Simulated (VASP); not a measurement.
# CuSe2 in VASP: notebook

One slab, CuSe2, is run at these levels: PBE, PBEsol+D3; tasks: work function.

All numbers are computed with VASP 6.6.1; they aren't measurements. Logs are shortened: lines on timing, memory, paths and dates and some standing lists are left out, and cuts for length are marked.

### Step 1. The cell of the first run

The cell holds a slab with vacuum, 9 atoms: a = 3.747 Å, b = 5.023 Å, c = 22.622 Å, α = 90.00°, β = 90.00°, γ = 90.00°.

### Step 2. Work function, PBE (the (0 1 0) slab of CuSe2, cut from the database cell, not relaxed)

INCAR

```
PREC = Accurate
ENCUT = 520
EDIFF = 1E-7
ISMEAR = 0
SIGMA = 0.05
LREAL = False
LASPH = True
NELM = 80
ALGO = Normal
ISIF = 2
LWAVE = False
LCHARG = True
LDIPOL = True
IDIPOL = 3
DIPOL = 0.5 0.5 0.500
GGA = PE
LELF = True
LVHAR = True
LVACPOTAV = True
```

KPOINTS

```
Automatic mesh
0
Gamma
  7 6 1
```

POSCAR

```
CuSe2
1.0
    3.7468000000      0.0000000000      0.0000000000
    0.0000000000      5.0226000000      0.0000000000
    0.0000000000      0.0000000000     22.6219501400
Se Cu
6 3
Direct
    0.5000000000      0.6835000000      0.3315364040
    0.5000000000      0.3165000000      0.3945835830
    0.0000000000      0.8165000000      0.4684764105
    0.0000000000      0.1835000000      0.5315235895
    0.5000000000      0.6835000000      0.6054164170
    0.5000000000      0.3165000000      0.6684635960
    0.0000000000      0.0000000000      0.3630599935
    0.5000000000      0.5000000000      0.5000000000
    0.0000000000      0.0000000000      0.6369400065
```

Potentials or basis: VASP PAW PBE potentials, release 64 (Se, Cu).

Started as:

```bash
$ cat potpaw_PBE.64/Se/POTCAR potpaw_PBE.64/Cu/POTCAR > POTCAR
$ mpirun -np 1 vasp_std > vasp.out
```

OUTCAR:

```text
PREC = Accurate
   ENCUT = 520
   EDIFF = 1E-7
   ISMEAR = 0
   LREAL = False
   LASPH = True
   NELM = 80
   ISIF = 2
   GGA = PE

 ion  position               nearest neighbor table
   1  0.500  0.684  0.332-   2 2.33   7 2.56   7 2.56
   2  0.500  0.316  0.395-   1 2.33   8 2.56   7 2.56   7 2.56
   3  0.000  0.816  0.468-   4 2.33   7 2.56   8 2.56   8 2.56
   4  0.000  0.184  0.532-   3 2.33   9 2.56   8 2.56   8 2.56
   5  0.500  0.684  0.605-   6 2.33   8 2.56   9 2.56   9 2.56
   6  0.500  0.316  0.668-   5 2.33   9 2.56   9 2.56
   7  0.000  0.000  0.363-   3 2.56   2 2.56   2 2.56   1 2.56   1 2.56
   8  0.500  0.500  0.500-   2 2.56   5 2.56   4 2.56   3 2.56   3 2.56   4 2.56
   9  0.000  0.000  0.637-   4 2.56   5 2.56   5 2.56   6 2.56   6 2.56

  LATTYP: Found a simple orthorhombic cell.
 ALAT       =     3.7468000000
 B/A-ratio  =     1.3405038967
 C/A-ratio  =     6.0376721843

  Lattice vectors:

 A1 = (   3.7468000000,   0.0000000000,   0.0000000000)
 A2 = (   0.0000000000,   5.0226000000,   0.0000000000)
 A3 = (   0.0000000000,   0.0000000000,  22.6219501400)

Analysis of symmetry for initial positions (statically):
=====================================================================
 Subroutine PRICEL returns:
 Original cell was already a primitive cell.

 Routine SETGRP: Setting up the symmetry group for a
 simple orthorhombic supercell.

 Subroutine GETGRP returns: Found  4 space group operations
 (whereof  4 operations were pure point group operations)
 out of a pool of  8 trial point group operations.

The static configuration has the point symmetry C_2h.

Analysis of symmetry for dynamics (positions and initial velocities):
=====================================================================
 Subroutine PRICEL returns:
 Original cell was already a primitive cell.

 Routine SETGRP: Setting up the symmetry group for a
 simple orthorhombic supercell.

 Subroutine GETGRP returns: Found  4 space group operations
 (whereof  4 operations were pure point group operations)
 out of a pool of  8 trial point group operations.

The dynamic configuration has the point symmetry C_2h.

 Subroutine INISYM returns: Found  4 space group operations
 (whereof  4 operations are pure point group operations),
 and found     1 'primitive' translations

----------------------------------------------------------------------------------------

                                     Primitive cell

  volume of cell :     425.7152

  direct lattice vectors                    reciprocal lattice vectors
     3.746800000  0.000000000  0.000000000     0.266894417  0.000000000  0.000000000
     0.000000000  5.022600000  0.000000000     0.000000000  0.199100068  0.000000000
     0.000000000  0.000000000 22.621950140     0.000000000  0.000000000  0.044204854

  length of vectors
     3.746800000  5.022600000 22.621950140     0.266894417  0.199100068  0.044204854

  position of ions in fractional coordinates (direct lattice)
     0.500000000  0.683500000  0.331536404
     0.500000000  0.316500000  0.394583583
     0.000000000  0.816500000  0.468476411
     0.000000000  0.183500000  0.531523589
     0.500000000  0.683500000  0.605416417
     0.500000000  0.316500000  0.668463596
     0.000000000  0.000000000  0.363059994
     0.500000000  0.500000000  0.500000000
     0.000000000  0.000000000  0.636940006

  ion indices of the primitive-cell ions
   primitive index   ion index
                 1           1
                 2           2
                 3           3
                 4           4
                 5           5
                 6           6
                 7           7
                 8           8
                 9           9

----------------------------------------------------------------------------------------

 KPOINTS: Automatic mesh

Automatic generation of k-mesh.
 Grid dimensions read from file:
 generate k-points for:    7    6    1

 Generating k-lattice:

  Cartesian coordinates                     Fractional coordinates (reciprocal lattice)
     0.038127774  0.000000000  0.000000000     0.142857143  0.000000000  0.000000000
     0.000000000  0.033183345  0.000000000     0.000000000  0.166666667  0.000000000
     0.000000000  0.000000000  0.044204854     0.000000000  0.000000000  1.000000000

  Length of vectors
     0.038127774  0.033183345  0.044204854

  Shift w.r.t. Gamma in fractional coordinates (k-lattice)
     0.000000000  0.000000000  0.000000000

 Subroutine IBZKPT returns following result:
 ===========================================

 Found     16 irreducible k-points:

 Following reciprocal coordinates:
            Coordinates               Weight
  0.000000  0.000000  0.000000      1.000000
  0.142857  0.000000  0.000000      2.000000
  0.285714  0.000000  0.000000      2.000000
  0.428571  0.000000  0.000000      2.000000
  0.000000  0.166667  0.000000      2.000000
  0.142857  0.166667  0.000000      4.000000
[... 8 lines left out ...]
  0.285714  0.500000  0.000000      2.000000
  0.428571  0.500000  0.000000      2.000000
   k-points           NKPTS =     16   k-points in BZ     NKDIM =     16   number of bands    NBANDS=     41
   number of dos      NEDOS =    301   number of ions     NIONS =      9
   total plane-waves  NPLWV = 188160
   dimension x,y,z NGX =    28 NGY =   40 NGZ =  168
   dimension x,y,z NGXF=    56 NGYF=   80 NGZF=  336
   ions per type =               6   3
   NGX,Y,Z   is equivalent  to a cutoff of  12.42, 13.24, 12.35 a.u.
   NGXF,Y,Z  is equivalent  to a cutoff of  24.85, 26.48, 24.69 a.u.
 SYSTEM =  unknown system
   PREC   = accura    normal or accurate (medium, high low for compatibility)
   ISTART =      0    job   : 0-new  1-cont  2-samecut
   ICHARG =      2    charge: 1-file 2-atom 10-const
   ISPIN  =      1    spin polarized calculation?
   LNONCOLLINEAR =      F non collinear calculations
   LSORBIT =      F    spin-orbit coupling
   LASPH  =      T    aspherical Exc in radial PAW
   ENCUT  =  520.0 eV  38.22 Ry    6.18 a.u.   6.97  9.34 42.06*2*pi/ulx,y,z
   NELM   =     80;   NELMIN=  2; NELMDL= -5     # of ELM steps
   EDIFF  = 0.1E-06   stopping-criterion for ELM
   LREAL  =      F    real-space projection
   EDIFFG = 0.1E-05   stopping-criterion for IOM
   NSW    =      0    number of steps for IOM
   IBRION =     -1    ionic relax: 0-MD 1-quasi-New 2-CG
   NFREE  =      0    steps in history (QN), initial steepest desc. (CG)
   ISIF   =      2    stress and relaxation
   ISYM   =      2    0-nonsym 1-usesym 2-fastsym
   POTIM  = 0.5000    time-step for ionic-motion
   TEBEG  =    0.0;   TEEND  =   0.0 temperature during run
   PSTRESS=    0.0 pullay stress
   NELECT =      69.0000    total number of electrons
   NUPDOWN=      -1.0000    fix difference up-down
   EMIN   =  10.00;   EMAX   =-10.00  energy-range for DOS
   EFERMI =   0.00;   METHOD = LEGACY
   ISMEAR =     0;   SIGMA  =   0.05  broadening in eV -4-tet -1-fermi 0-gaus
   EFERMI_NEDOS =   21; number of points for ismear=-14 and -15
   IALGO  =     38    algorithm
   IMIX   =      4    mixing-type and parameters
     AMIX     =   0.40;   BMIX     =  1.00
     AMIX_MAG =   1.60;   BMIX_MAG =  1.00
  volume/ion in A,a.u.               =      47.30       319.21
  Fermi-wavevector in a.u.,A,eV,Ry     =   0.892589  1.686748 10.839965  0.796715
  Thomas-Fermi vector in A             =   2.014557
   LORBIT       =      0    0 simple, 1 ext, 2 COOP (PROOUT), +10 PAW based schemes
   GGA     = PE    functional components
   LHFCALC =     F    Hartree Fock is set to
   AEXX    =    0.0000 exact exchange contribution
   IVDW    =     0    specifies the selected vdW correction
   LEPSILON=     F    determine dielectric tensor
   LRPA    =     F    only Hartree local field effects (RPA)
 non-spin polarized calculation
 Gauss-broadening in eV      SIGMA  =   0.05
  energy-cutoff  :      520.00
  volume of cell :      425.72
 maximum number of plane-waves:     11498
 NGX is ok and might be reduce to    28
   NGX = 13   NGY = 19   NGZ = 85

 number of electron      69.0000000 magnetization

 dipolmoment           0.000000      0.000000     -0.000000 electrons x Angstroem

 Free energy of the ion-electron system (eV)
  ---------------------------------------------------
  ext. energy  EPLUGINS =         0.00000000
  ---------------------------------------------------
  free energy    TOTEN  =       -32.34940161 eV

  energy without entropy =      -32.34636868  energy(sigma->0) =      -32.34788515

 E-fermi :  -0.8260     XC(G=0):  -4.8838

 val. band max:       -0.8701923226   @ k =   0.1429   0.5000   0.0000
 cond. band min:      -0.7786801006   @ k =   0.4286   0.3333   0.0000
 fundamental gap:      0.0915122219
 Fermi energy:        -0.8260427875

 k-point     1 :       0.0000    0.0000    0.0000
  band No.  band energies     occupation
      1     -16.2828      2.00000
      2     -15.7924      2.00000
      3     -15.3468      2.00000
      4     -12.7263      2.00000
      5     -12.4957      2.00000
      6     -12.4873      2.00000
[... 33 lines left out ...]
     40       2.2730      0.00000
     41       3.1598      0.00000

 k-point     2 :       0.1429    0.0000    0.0000
  band No.  band energies     occupation
      1     -16.1827      2.00000
      2     -15.7198      2.00000
      3     -15.3170      2.00000
      4     -12.6826      2.00000
      5     -12.4594      2.00000
      6     -12.4458      2.00000
[... 605 lines left out ...]
     40       3.0046      0.00000
     41       3.2067      0.00000

 k-point    16 :       0.4286    0.5000    0.0000
  band No.  band energies     occupation
      1     -15.3310      2.00000
      2     -15.2316      2.00000
      3     -15.2071      2.00000
      4     -12.8710      2.00000
      5     -12.6774      2.00000
      6     -12.6537      2.00000
[... 33 lines left out ...]
     40       2.5759      0.00000
     41       2.8561      0.00000

------------------------ aborting loop because EDIFF is reached ----------------------------------------

  FORCE on cell =-STRESS in cart. coord.  units (eV):
  Direction    XX          YY          ZZ          XY          YZ          ZX
  --------------------------------------------------------------------------------------
  -------------------------------------------------------------------------------------
  Total       -1.8296745     -1.7264569      3.4623209      0.0000000     -1.2372676      0.0000000
  in kB       -6.8859722     -6.4975132     13.0304304      0.0000000     -4.6564516      0.0000000
  external PRESSURE =      -0.1176850 kB  Pullay stress =       0.0000000 kB

 VOLUME and BASIS-vectors are now :
 -----------------------------------------------------------------------------
  energy-cutoff  :      520.00
  volume of cell :      425.72
      direct lattice vectors                 reciprocal lattice vectors
     3.746800000  0.000000000  0.000000000     0.266894417  0.000000000  0.000000000
     0.000000000  5.022600000  0.000000000     0.000000000  0.199100068  0.000000000
     0.000000000  0.000000000 22.621950140     0.000000000  0.000000000  0.044204854

 POSITION                                       TOTAL-FORCE (eV/Angst)
 -----------------------------------------------------------------------------------
      1.87340      3.43295      7.50000        -0.000000      0.749905     -0.577106
      1.87340      1.58965      8.92625        -0.000000     -0.443483     -0.514431
      0.00000      4.10095     10.59785         0.000000     -0.311754      0.099505
      0.00000      0.92165     12.02410        -0.000000      0.311754     -0.099505
      1.87340      3.43295     13.69570        -0.000000      0.443483      0.514431
      1.87340      1.58965     15.12195        -0.000000     -0.749905      0.577106
      0.00000      0.00000      8.21313        -0.000000     -0.309769      0.519411
      1.87340      2.51130     11.31098        -0.000000      0.000000      0.000000
      0.00000      0.00000     14.40883        -0.000000      0.309769     -0.519411
 -----------------------------------------------------------------------------------
    total drift:                               -0.000000     -0.000000      0.000000

  FREE ENERGIE OF THE ION-ELECTRON SYSTEM (eV)
  ---------------------------------------------------
  free  energy   TOTEN  =       -32.3494016141 eV

  energy  without entropy=      -32.3463686845  energy(sigma->0) =      -32.34788515

 vacuum level on the upper side and lower side of the slab         4.049         4.049
```

It took 5 min on 1 thread of Intel Xeon 6975P-C (Granite Rapids), shared host; peak memory 0.55 GiB.

Results:

```yaml
Free_energy: -32.3494 eV
Largest_force: 0.946 eV/Å
Band_gap_on_the_k_mesh: none (metal or under the smearing width)
Work_function_of_the_upper_face: 4.88 eV
Work_function_of_the_lower_face: 4.88 eV
```

Forces in eV/Å, atoms in the order of the input:
```
Se   0.000  0.750 -0.577
Se   0.000 -0.443 -0.514
Se   0.000 -0.312  0.100
Se   0.000  0.312 -0.100
Se   0.000  0.443  0.514
Se   0.000 -0.750  0.577
Cu   0.000 -0.310  0.519
Cu   0.000  0.000  0.000
Cu   0.000  0.310 -0.519
```

Levels at points of the mesh, in eV from the Fermi level:
```tsv
k point	band 31	band 32	band 33	band 34	band 35	band 36	band 37	band 38
(0.00, 0.00, 0.00)	-1.40	-1.26	-0.21	1.02	1.02	1.18	1.22	1.38
(0.00, 0.50, 0.00)	-0.69	-0.53	-0.45	-0.21	-0.21	-0.13	1.46	1.66
```

Caveat: the run has no spin polarisation.

(Continued in part 2 of 2.)
